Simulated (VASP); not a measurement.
## G0W0 gap of AlN against strain

Wanted: the deformation potential of the gap of AlN, from G0W0. The cell is of the zinc-blende type, one of the forms listed for this formula. The start is a computed cell from the Materials Project.

Program: VASP 6.6.1. Level of theory: PBE; plane waves and PAW (Al_GW, N_GW), in the first sound run; inputs show where later runs differ. Results are calculated unless marked as measured.

## 1. The starting structure

It takes space group F-43m (No. 216, cubic). The conventional cell has a = 4.368 Å, b = 4.368 Å, c = 4.368 Å, α = 90.00°, β = 90.00°, γ = 90.00°. Al has 4 N at 1.89 Å nearest. Nearest to N lie 4 Al at 1.89 Å. Farther neighbours and most contacts between anions are not listed.

## 2. Ground state

The orbitals come from a self-consistent PBE run with a tight EDIFF and a narrow smearing. KPOINTS_OPT adds the bands along a path, which shows whether the mesh holds the band edges.

The input, INCAR:

```
SYSTEM = AlN
PREC = Accurate
ENCUT = 450
EDIFF = 1E-08
NELM = 100
ISMEAR = 0
SIGMA = 0.01
LREAL = .FALSE.
ALGO = Normal
GGA = PE
NBANDS = 10
LORBIT = 11
LWAVE = .TRUE.
LCHARG = .FALSE.
KPAR = 8
```

The input, POSCAR:

```
AlN
1.0
    0.0000000000      2.1839935596      2.1839935596
    2.1839935596      0.0000000000      2.1839935596
    2.1839935596      2.1839935596      0.0000000000
Al N
1 1
Direct
    0.0000000000      0.0000000000      0.0000000000
    0.2500000000      0.2500000000      0.2500000000
```

The input, KPOINTS:

```
Automatic mesh
0
Gamma
6 6 6
0 0 0
```

The input, KPOINTS_OPT:

```
Line mode
12
Line-mode
Reciprocal
  0.00000000   0.00000000   0.00000000 GAMMA
  0.50000000   0.00000000   0.50000000 X

  0.50000000   0.00000000   0.50000000 X
  0.50000000   0.25000000   0.75000000 W

  0.50000000   0.25000000   0.75000000 W
  0.37500000   0.37500000   0.75000000 K

  0.37500000   0.37500000   0.75000000 K
  0.00000000   0.00000000   0.00000000 GAMMA

  0.00000000   0.00000000   0.00000000 GAMMA
  0.50000000   0.50000000   0.50000000 L

  0.50000000   0.50000000   0.50000000 L
  0.62500000   0.25000000   0.62500000 U

  0.62500000   0.25000000   0.62500000 U
  0.50000000   0.25000000   0.75000000 W

  0.50000000   0.25000000   0.75000000 W
  0.50000000   0.50000000   0.50000000 L

  0.50000000   0.50000000   0.50000000 L
  0.37500000   0.37500000   0.75000000 K

  0.62500000   0.25000000   0.62500000 U
  0.50000000   0.00000000   0.50000000 X
```

PAW data sets: Al_GW and N_GW (PBE family, release 64).

Command:

```console
> mpirun -np 8 vasp_std
```

Log:

```text
[banner, memory and clock lines left out]
running    8 mpi-ranks, on    1 nodes
 distrk:  each k-point on    1 cores,    8 groups
 distr:  one band on    1 cores,    1 groups

 POSCAR found type information on POSCAR AlN
 POSCAR found :  2 types and       2 ions
|                                                                             |
|           W    W    AA    RRRRR   N    N  II  N    N   GGGG   !!!           |
|           W    W   A  A   R    R  NN   N  II  NN   N  G    G  !!!           |
|           W    W  A    A  R    R  N N  N  II  N N  N  G       !!!           |
|           W WW W  AAAAAA  RRRRR   N  N N  II  N  N N  G  GGG   !            |
|           WW  WW  A    A  R   R   N   NN  II  N   NN  G    G                |
|           W    W  A    A  R    R  N    N  II  N    N   GGGG   !!!           |
|                                                                             |
|     For optimal performance we recommend to set                             |
|       NCORE = 2 up to number-of-cores-per-socket                            |
|     NCORE specifies how many cores store one orbital (NPAR=cpu/NCORE).      |
|     This setting can greatly improve the performance of VASP for DFT.       |
|     The default, NCORE=1 might be grossly inefficient on modern             |
|     multi-core architectures or massively parallel machines. Do your        |
|     Unfortunately you need to use the default for GW and RPA                |
|     calculations (for HF NCORE is supported but not extensively tested      |
|     yet).                                                                   |
|                                                                             |

 LDA part: xc-table for (Slater+PW92), standard interpolation
 POSCAR, INCAR and KPOINTS ok, starting setup
 FFT: planning ... GRIDC
 FFT: planning ... GRID_SOFT
 FFT: planning ... GRID
 WAVECAR not read
 entering main loop
       N       E                     dE             d eps       ncg     rms          rms(c)
DAV:   1     0.158873640167E+02    0.15887E+02   -0.44172E+03   320   0.664E+02
DAV:   2    -0.162641899288E+02   -0.32152E+02   -0.30702E+02   406   0.168E+02
DAV:   3    -0.172175139601E+02   -0.95332E+00   -0.95168E+00   386   0.254E+01
DAV:   4    -0.172229043273E+02   -0.53904E-02   -0.53884E-02   400   0.250E+00
DAV:   5    -0.172229880270E+02   -0.83700E-04   -0.83698E-04   400   0.273E-01    0.855E+00
DAV:   6    -0.148865229797E+02    0.23365E+01   -0.12222E+01   434   0.249E+01    0.220E+00
DAV:   7    -0.148678711259E+02    0.18652E-01   -0.82980E-02   372   0.261E+00    0.141E+00
DAV:   8    -0.148612283434E+02    0.66428E-02   -0.26040E-02   350   0.276E+00    0.184E-01
DAV:   9    -0.148609964668E+02    0.23188E-03   -0.14954E-03   482   0.343E-01    0.652E-02
DAV:  10    -0.148611260883E+02   -0.12962E-03   -0.14502E-04   344   0.902E-02    0.136E-02
DAV:  11    -0.148611249217E+02    0.11666E-05   -0.39962E-06   428   0.213E-02    0.288E-03
DAV:  12    -0.148611251081E+02   -0.18640E-06   -0.36211E-07   360   0.498E-03    0.322E-04
DAV:  13    -0.148611251083E+02   -0.23067E-09   -0.16553E-08   322   0.880E-04
   1 F= -.14861125E+02 E0= -.14861125E+02  d E =-.651690E-19
 Start KPOINTS_OPT (optional k-point list driver)
k-point batch [1-16\120]
       N       E                     dE             ncg
DAV:   1     0.508309209812E+03   -0.29567E+04      336
DAV:   2     0.408411958155E+02   -0.46747E+03      474
DAV:   3     0.280243797190E+02   -0.12817E+02      392
DAV:   4     0.279418203546E+02   -0.82559E-01      400
DAV:   5     0.279404186934E+02   -0.14017E-02      430
DAV:   6     0.279403962595E+02   -0.22434E-04      416
DAV:   7     0.279403956507E+02   -0.60884E-06      456
DAV:   8     0.279403956327E+02   -0.17957E-07      388
DAV:   9     0.279403956324E+02   -0.33793E-09      278
[...]
k-point batch [113-120\120]
       N       E                     dE             ncg
DAV:   1     0.292856616299E+04   -0.29020E+04      168
DAV:   2     0.274961209608E+04   -0.17895E+03      226
DAV:   3     0.274587874812E+04   -0.37333E+01      190
DAV:   4     0.274585559418E+04   -0.23154E-01      230
DAV:   5     0.274585534196E+04   -0.25223E-03      200
DAV:   6     0.274585533556E+04   -0.63964E-05      246
DAV:   7     0.274585533555E+04   -0.72464E-08      200
 writing wavefunctions
```

Wall time 6.2 s (8 MPI ranks of Intel Xeon Platinum 8259CL at 2.50GHz (Skylake/Cascade Lake), shared host); peak memory 1.1 GiB; 43 s of CPU time.

Lines that name or quote the potential files are left out of all logs, and their timing lines are given in words.

Parts of OUTCAR (step 2):

```text
ion  position               nearest neighbor table
   1  0.000  0.000  0.000-   2 1.89   2 1.89   2 1.89   2 1.89
   2  0.250  0.250  0.250-   1 1.89   1 1.89   1 1.89   1 1.89

  LATTYP: Found a face centered cubic cell.
 ALAT       =     4.3679871192

 Subroutine GETGRP returns: Found 24 space group operations
 (whereof 24 operations were pure point group operations)

The static configuration has the point symmetry T_d .

 Found     16 irreducible k-points:

   k-points           NKPTS =     16   k-points in BZ     NKDIM =     16   number of bands    NBANDS=     10

   dimension x,y,z NGX =    24 NGY =   24 NGZ =   24
   dimension x,y,z NGXF=    48 NGYF=   48 NGZF=   48

   ENCUT  =  450.0 eV  33.07 Ry    5.75 a.u.   5.34  5.34  5.34*2*pi/ulx,y,z

   NELECT =       8.0000    total number of electrons

 k-points in reciprocal lattice and weights: Automatic mesh
   0.00000000  0.00000000  0.00000000       0.005
   0.16666667  0.00000000  0.00000000       0.037
   0.33333333  0.00000000  0.00000000       0.037
   0.50000000  0.00000000  0.00000000       0.019
   0.16666667  0.16666667  0.00000000       0.028
   0.33333333  0.16666667  0.00000000       0.111
   0.50000000  0.16666667  0.00000000       0.111
  -0.33333333  0.16666667  0.00000000       0.111
  -0.16666667  0.16666667  0.00000000       0.056
[...]
-0.33333333  0.33333333  0.16666667       0.111
  -0.33333333  0.50000000  0.16666667       0.056

 average (electrostatic) potential at core
       1 -49.9845       2 -60.0239

 E-fermi :   5.0114

 k-point     1 :       0.0000    0.0000    0.0000
  band No.  band energies     occupation
      1     -10.0369      2.00000
      2       4.9525      2.00000
      3       4.9525      2.00000
      4       4.9525      2.00000
      5       9.1393      0.00000
      6      17.5014      0.00000
      7      17.5014      0.00000
      8      17.5014      0.00000
      9      22.6311      0.00000
    ...

 k-point     2 :       0.1667    0.0000    0.0000
  band No.  band energies     occupation
      1      -9.6398      2.00000
      2       3.0964      2.00000
      3       4.8201      2.00000
      4       4.8201      2.00000
      5      10.5619      0.00000
      6      16.5923      0.00000
      7      17.6686      0.00000
      8      17.6686      0.00000
      9      20.8298      0.00000
    ...

 k-point     3 :       0.3333    0.0000    0.0000
  band No.  band energies     occupation
      1      -8.6541      2.00000
      2       0.3998      2.00000
      3       4.5800      2.00000
      4       4.5800      2.00000
      5      11.9551      0.00000
      6      15.3477      0.00000
      7      16.6777      0.00000
      8      16.6777      0.00000
      9      22.2846      0.00000
    ...

  Total        0.3169182      0.3169182      0.3169182      0.0000000     -0.0000000      0.0000000
  in kB       24.3710199     24.3710199     24.3710199      0.0000000     -0.0000000      0.0000000
  external PRESSURE =      24.3710199 kB  Pullay stress =       0.0000000 kB

  energy-cutoff  :      450.00
  volume of cell :       20.83
      direct lattice vectors                 reciprocal lattice vectors
     0.000000000  2.183993560  2.183993560    -0.228938404  0.228938404  0.228938404
     2.183993560  0.000000000  2.183993560     0.228938404 -0.228938404  0.228938404
     2.183993560  2.183993560  0.000000000     0.228938404  0.228938404 -0.228938404

 POSITION                                       TOTAL-FORCE (eV/Angst)
 -----------------------------------------------------------------------------------
      0.00000      0.00000      0.00000         0.000000      0.000000      0.000000
      1.09200      1.09200      1.09200        -0.000000     -0.000000     -0.000000
 -----------------------------------------------------------------------------------
    total drift:                               -0.000000     -0.000000     -0.000000

  FREE ENERGIE OF THE ION-ELECTRON SYSTEM (eV)
  ---------------------------------------------------
  free  energy   TOTEN  =       -14.8611251083 eV

  energy  without entropy=      -14.8611251083  energy(sigma->0) =      -14.86112511

 total charge
# of ion       s       p       d       tot
------------------------------------------
    1        0.437   0.559   0.216   1.213
    2        1.193   2.570   0.000   3.763
--------------------------------------------------
tot          1.630   3.129   0.216   4.976

[... 3 further parts left out ...]
```

This step gave:

```
free energy (TOTEN)               : -14.86 eV
Fermi energy                      : 5.011 eV
pressure                          : 2.437 GPa
least gap on mesh and path        : 3.314 eV
least direct gap on mesh and path : 4.187 eV
```

The highest empty bands on the path are converged less tightly, to about 0.1 eV. The electronic bands at the labelled points (eV, zero at the valence-band top; v1 is the highest filled band, c1 the lowest empty one):

```
          point     v3     v2     v1    c1     c2
              Γ   0.00   0.00   0.00  4.19  12.55
0.45 of the way  -2.58  -0.85  -0.85  6.10  10.50
              X  -4.91  -1.78  -1.78  3.31   8.61
0.45 of the way  -4.63  -2.31  -2.23  4.38   9.49
              W  -3.78  -3.44  -2.70  6.04  11.42
0.45 of the way  -4.08  -3.50  -2.07  5.70  10.58
              K  -4.26  -3.64  -1.37  5.16  10.10
0.45 of the way  -3.83  -1.76  -0.28  7.63   9.84
              Γ   0.00   0.00   0.00  4.19  12.55
0.55 of the way  -3.64  -0.29  -0.29  6.63  10.79
              L  -5.86  -0.48  -0.48  7.37   9.86
0.45 of the way  -5.41  -1.77  -0.78  7.41   8.95
              U  -4.26  -3.64  -1.37  5.16  10.10
0.45 of the way  -4.13  -3.54  -1.89  5.57  10.43
              W  -3.78  -3.44  -2.70  6.04  11.42
0.55 of the way  -5.27  -2.01  -1.00  7.31   9.03
              L  -5.86  -0.48  -0.48  7.37   9.86
0.55 of the way  -5.22  -2.20  -0.89  6.95   9.34
              K  -4.26  -3.64  -1.37  5.16  10.10
      jump to U  -4.26  -3.64  -1.37  5.16  10.10
0.55 of the way  -4.77  -2.37  -1.69  3.85   9.06
              X  -4.91  -1.78  -1.78  3.31   8.61
```

Of the projections kept (Al, N), the largest for each band there; the rest of the weight can lie on other orbitals:

```
point      v3      v2      v1       c1       c2
    Γ  N 0.85  N 0.85  N 0.85   N 0.71  Al 1.00
    X  N 0.58  N 0.75  N 0.75  Al 0.82  Al 1.00
    W  N 0.57  N 0.72  N 0.68   N 0.61   N 0.65
    K  N 0.58  N 0.66  N 0.77  Al 0.64  Al 0.57
    Γ  N 0.85  N 0.85  N 0.85   N 0.71  Al 1.00
    L  N 0.55  N 0.82  N 0.82  Al 0.65   N 0.82
```

The electronic bands as a text plot (rows in eV, shown from -5.9 to 8.6 only):

```
    8.3 |
    7.7 |                  +++            +++         ++ ++
    7.1 |                     +        +++           +  +  +
    6.5 |                 +           +      +      +
    5.9 |   ++       +++       +     +        +  +++        +
    5.3 |  +  +     +   ++      +   +          ++            +
    4.7 |++                      + +                          +
    4.1 |      ++  +              +                            +
    3.5 |        ++                                             +
    2.9 |
    2.3 |
    1.7 |
    1.1 |
    0.5 |
   -0.1 |***                 ***********
   -0.7 | * *             ***  **  *    ******       *******
   -1.3 |  * ***        **    *     *         **    * *   * ***
   -1.9 |   *   ****   *     * *     *      *   *  * *     *   **
   -2.6 |           ***    **                *   ** *          *
   -3.2 |    *       **   *   *               *  ***        * *
   -3.8 |     *      *****   *        *        ****          *
   -4.4 |      **   *  ******          *      ***  *         **
   -5.0 |        ***                         *      *      **  **
   -5.6 |                               *****        ******
         Γ       X    W  K        Γ      L     U  W     L   K|U X
```

The cell has a gap of 3.31 eV on mesh and path and a pressure of +2.4 GPa, which holds the misfit of the given cell and coordinates with this functional, and any error of cutoff, mesh and data sets.

## 3. Empty bands

The next step needs empty bands that the ground-state run didn't converge, so the Hamiltonian is diagonalised exactly for NBANDS bands, in a single step. LOPTICS writes the k-derivatives of the orbitals (WAVEDER), which give the long-wavelength limit of the screening.

The input, INCAR:

```
SYSTEM = AlN
PREC = Accurate
ENCUT = 450
ISMEAR = 0
SIGMA = 0.01
LREAL = .FALSE.
GGA = PE
NBANDS = 88
ALGO = Exact
NELM = 1
LWAVE = .TRUE.
LCHARG = .FALSE.
LOPTICS = .TRUE.
NEDOS = 1000
CSHIFT = 0.1
```

POSCAR is that of step 2.

KPOINTS is that of step 2.

Command:

```console
> mpirun -np 8 vasp_std
```

Log:

```text
[banner, memory and clock lines left out]
running    8 mpi-ranks, on    1 nodes
 distrk:  each k-point on    8 cores,    1 groups
 distr:  one band on    1 cores,    8 groups

 POSCAR found type information on POSCAR AlN
 POSCAR found :  2 types and       2 ions
 [... a notice as in an earlier step ...]

 LDA part: xc-table for (Slater+PW92), standard interpolation
 found WAVECAR, reading the header
  number of bands has changed, file:    10 present:    88
  trying to continue reading WAVECAR, but it might fail
 POSCAR, INCAR and KPOINTS ok, starting setup
 FFT: planning ... GRIDC
 FFT: planning ... GRID_SOFT
 FFT: planning ... GRID
 reading WAVECAR
 random initialization beyond band           10
 the WAVECAR file was read successfully
 initial charge from wavefunction
 entering main loop
       N       E                     dE             d eps       ncg     rms          rms(c)
DIA:   1    -0.148611251129E+02   -0.14861E+02    0.00000E+00     0   0.000E+00
   1 F= -.14861125E+02 E0= -.14861125E+02  d E =-.525554-103
 writing wavefunctions
 optical routines
 imaginary and real dielectric function
 recalculating local potential from charge density
 direction            1
 direction            2
 direction            3
```

The job ended after 4.4 s (8 MPI ranks; peak memory 0.91 GiB).

From OUTCAR (step 3):

```text
The static configuration has the point symmetry T_d .

 Found     16 irreducible k-points:

   k-points           NKPTS =     16   k-points in BZ     NKDIM =     16   number of bands    NBANDS=     88

   NELECT =       8.0000    total number of electrons

 E-fermi :   5.1036

 k-point     2 :       0.1667    0.0000    0.0000
  band No.  band energies     occupation
      1      -9.6397      2.00000
      2       3.0965      2.00000
      3       4.8201      2.00000
      4       4.8201      2.00000
      5      10.5619      0.00000
      6      16.5923      0.00000
      7      17.6686      0.00000
      8      17.6686      0.00000
      9      20.8298      0.00000
    ...

 k-point     3 :       0.3333    0.0000    0.0000
  band No.  band energies     occupation
      1      -8.6540      2.00000
      2       0.3998      2.00000
      3       4.5801      2.00000
      4       4.5801      2.00000
      5      11.9551      0.00000
      6      15.3477      0.00000
      7      16.6777      0.00000
      8      16.6777      0.00000
      9      22.2806      0.00000
    ...

  Total        0.3167900      0.3167900      0.3167900      0.0000000      0.0000000     -0.0000000
  in kB       24.3611652     24.3611652     24.3611652      0.0000000      0.0000000     -0.0000000
  external PRESSURE =      24.3611652 kB  Pullay stress =       0.0000000 kB

 POSITION                                       TOTAL-FORCE (eV/Angst)
 -----------------------------------------------------------------------------------
      0.00000      0.00000      0.00000        -0.000000      0.000000      0.000000
      1.09200      1.09200      1.09200         0.000000     -0.000000     -0.000000
 -----------------------------------------------------------------------------------
    total drift:                               -0.000000     -0.000000     -0.000000

  FREE ENERGIE OF THE ION-ELECTRON SYSTEM (eV)
  ---------------------------------------------------
  free  energy   TOTEN  =       -14.8611251129 eV

  energy  without entropy=      -14.8611251129  energy(sigma->0) =      -14.86112511

 plasma frequency squared (from intraband transitions) (eV^2)
  --------------------------------------------------------------------------------------
       0.000       0.000      -0.000
       0.000       0.000       0.000
       0.000      -0.000       0.000

[... 11 parts as in an earlier step ...]

[... 1 further part left out ...]
```

The gap is read on the k-mesh alone, so it is an upper bound where the band edges lie off the mesh.

A gap read on the k-mesh alone can miss the band edges.

This step gave:

| Item | Value |
| --- | --- |
| gap on the k-mesh | 3.315 eV |
| least direct gap on the k-mesh | 4.187 eV |

WAVECAR now holds 88 bands for 8 electrons. Its independent-particle dielectric tensor has xx, yy, zz = 4.8, 4.8, 4.8 on this mesh, which isn't tested for convergence in mesh or bands and lacks local fields.

[end of part 1 of 4]

[Lines on the potential files, build, host, timing and source positions are cut from VASP's logs without a mark.]

[Logs are printed without paths, hosts, clocks, repeated set-up lines and the standing remarks that a program may print on its own settings, such as how far it seeks lower states.]

[Hosts, paths, dates, database ids (printed as entryN), source tags and the programs' standing remarks are cut or masked in the printed files.]

[Pressures printed for these runs are not shown converged in the cutoff: they can be off by several GPa and have the wrong sign.]

[In band tables of VASP the shares of atoms and orbitals are scaled to a sum of 1 inside the atoms' spheres.]
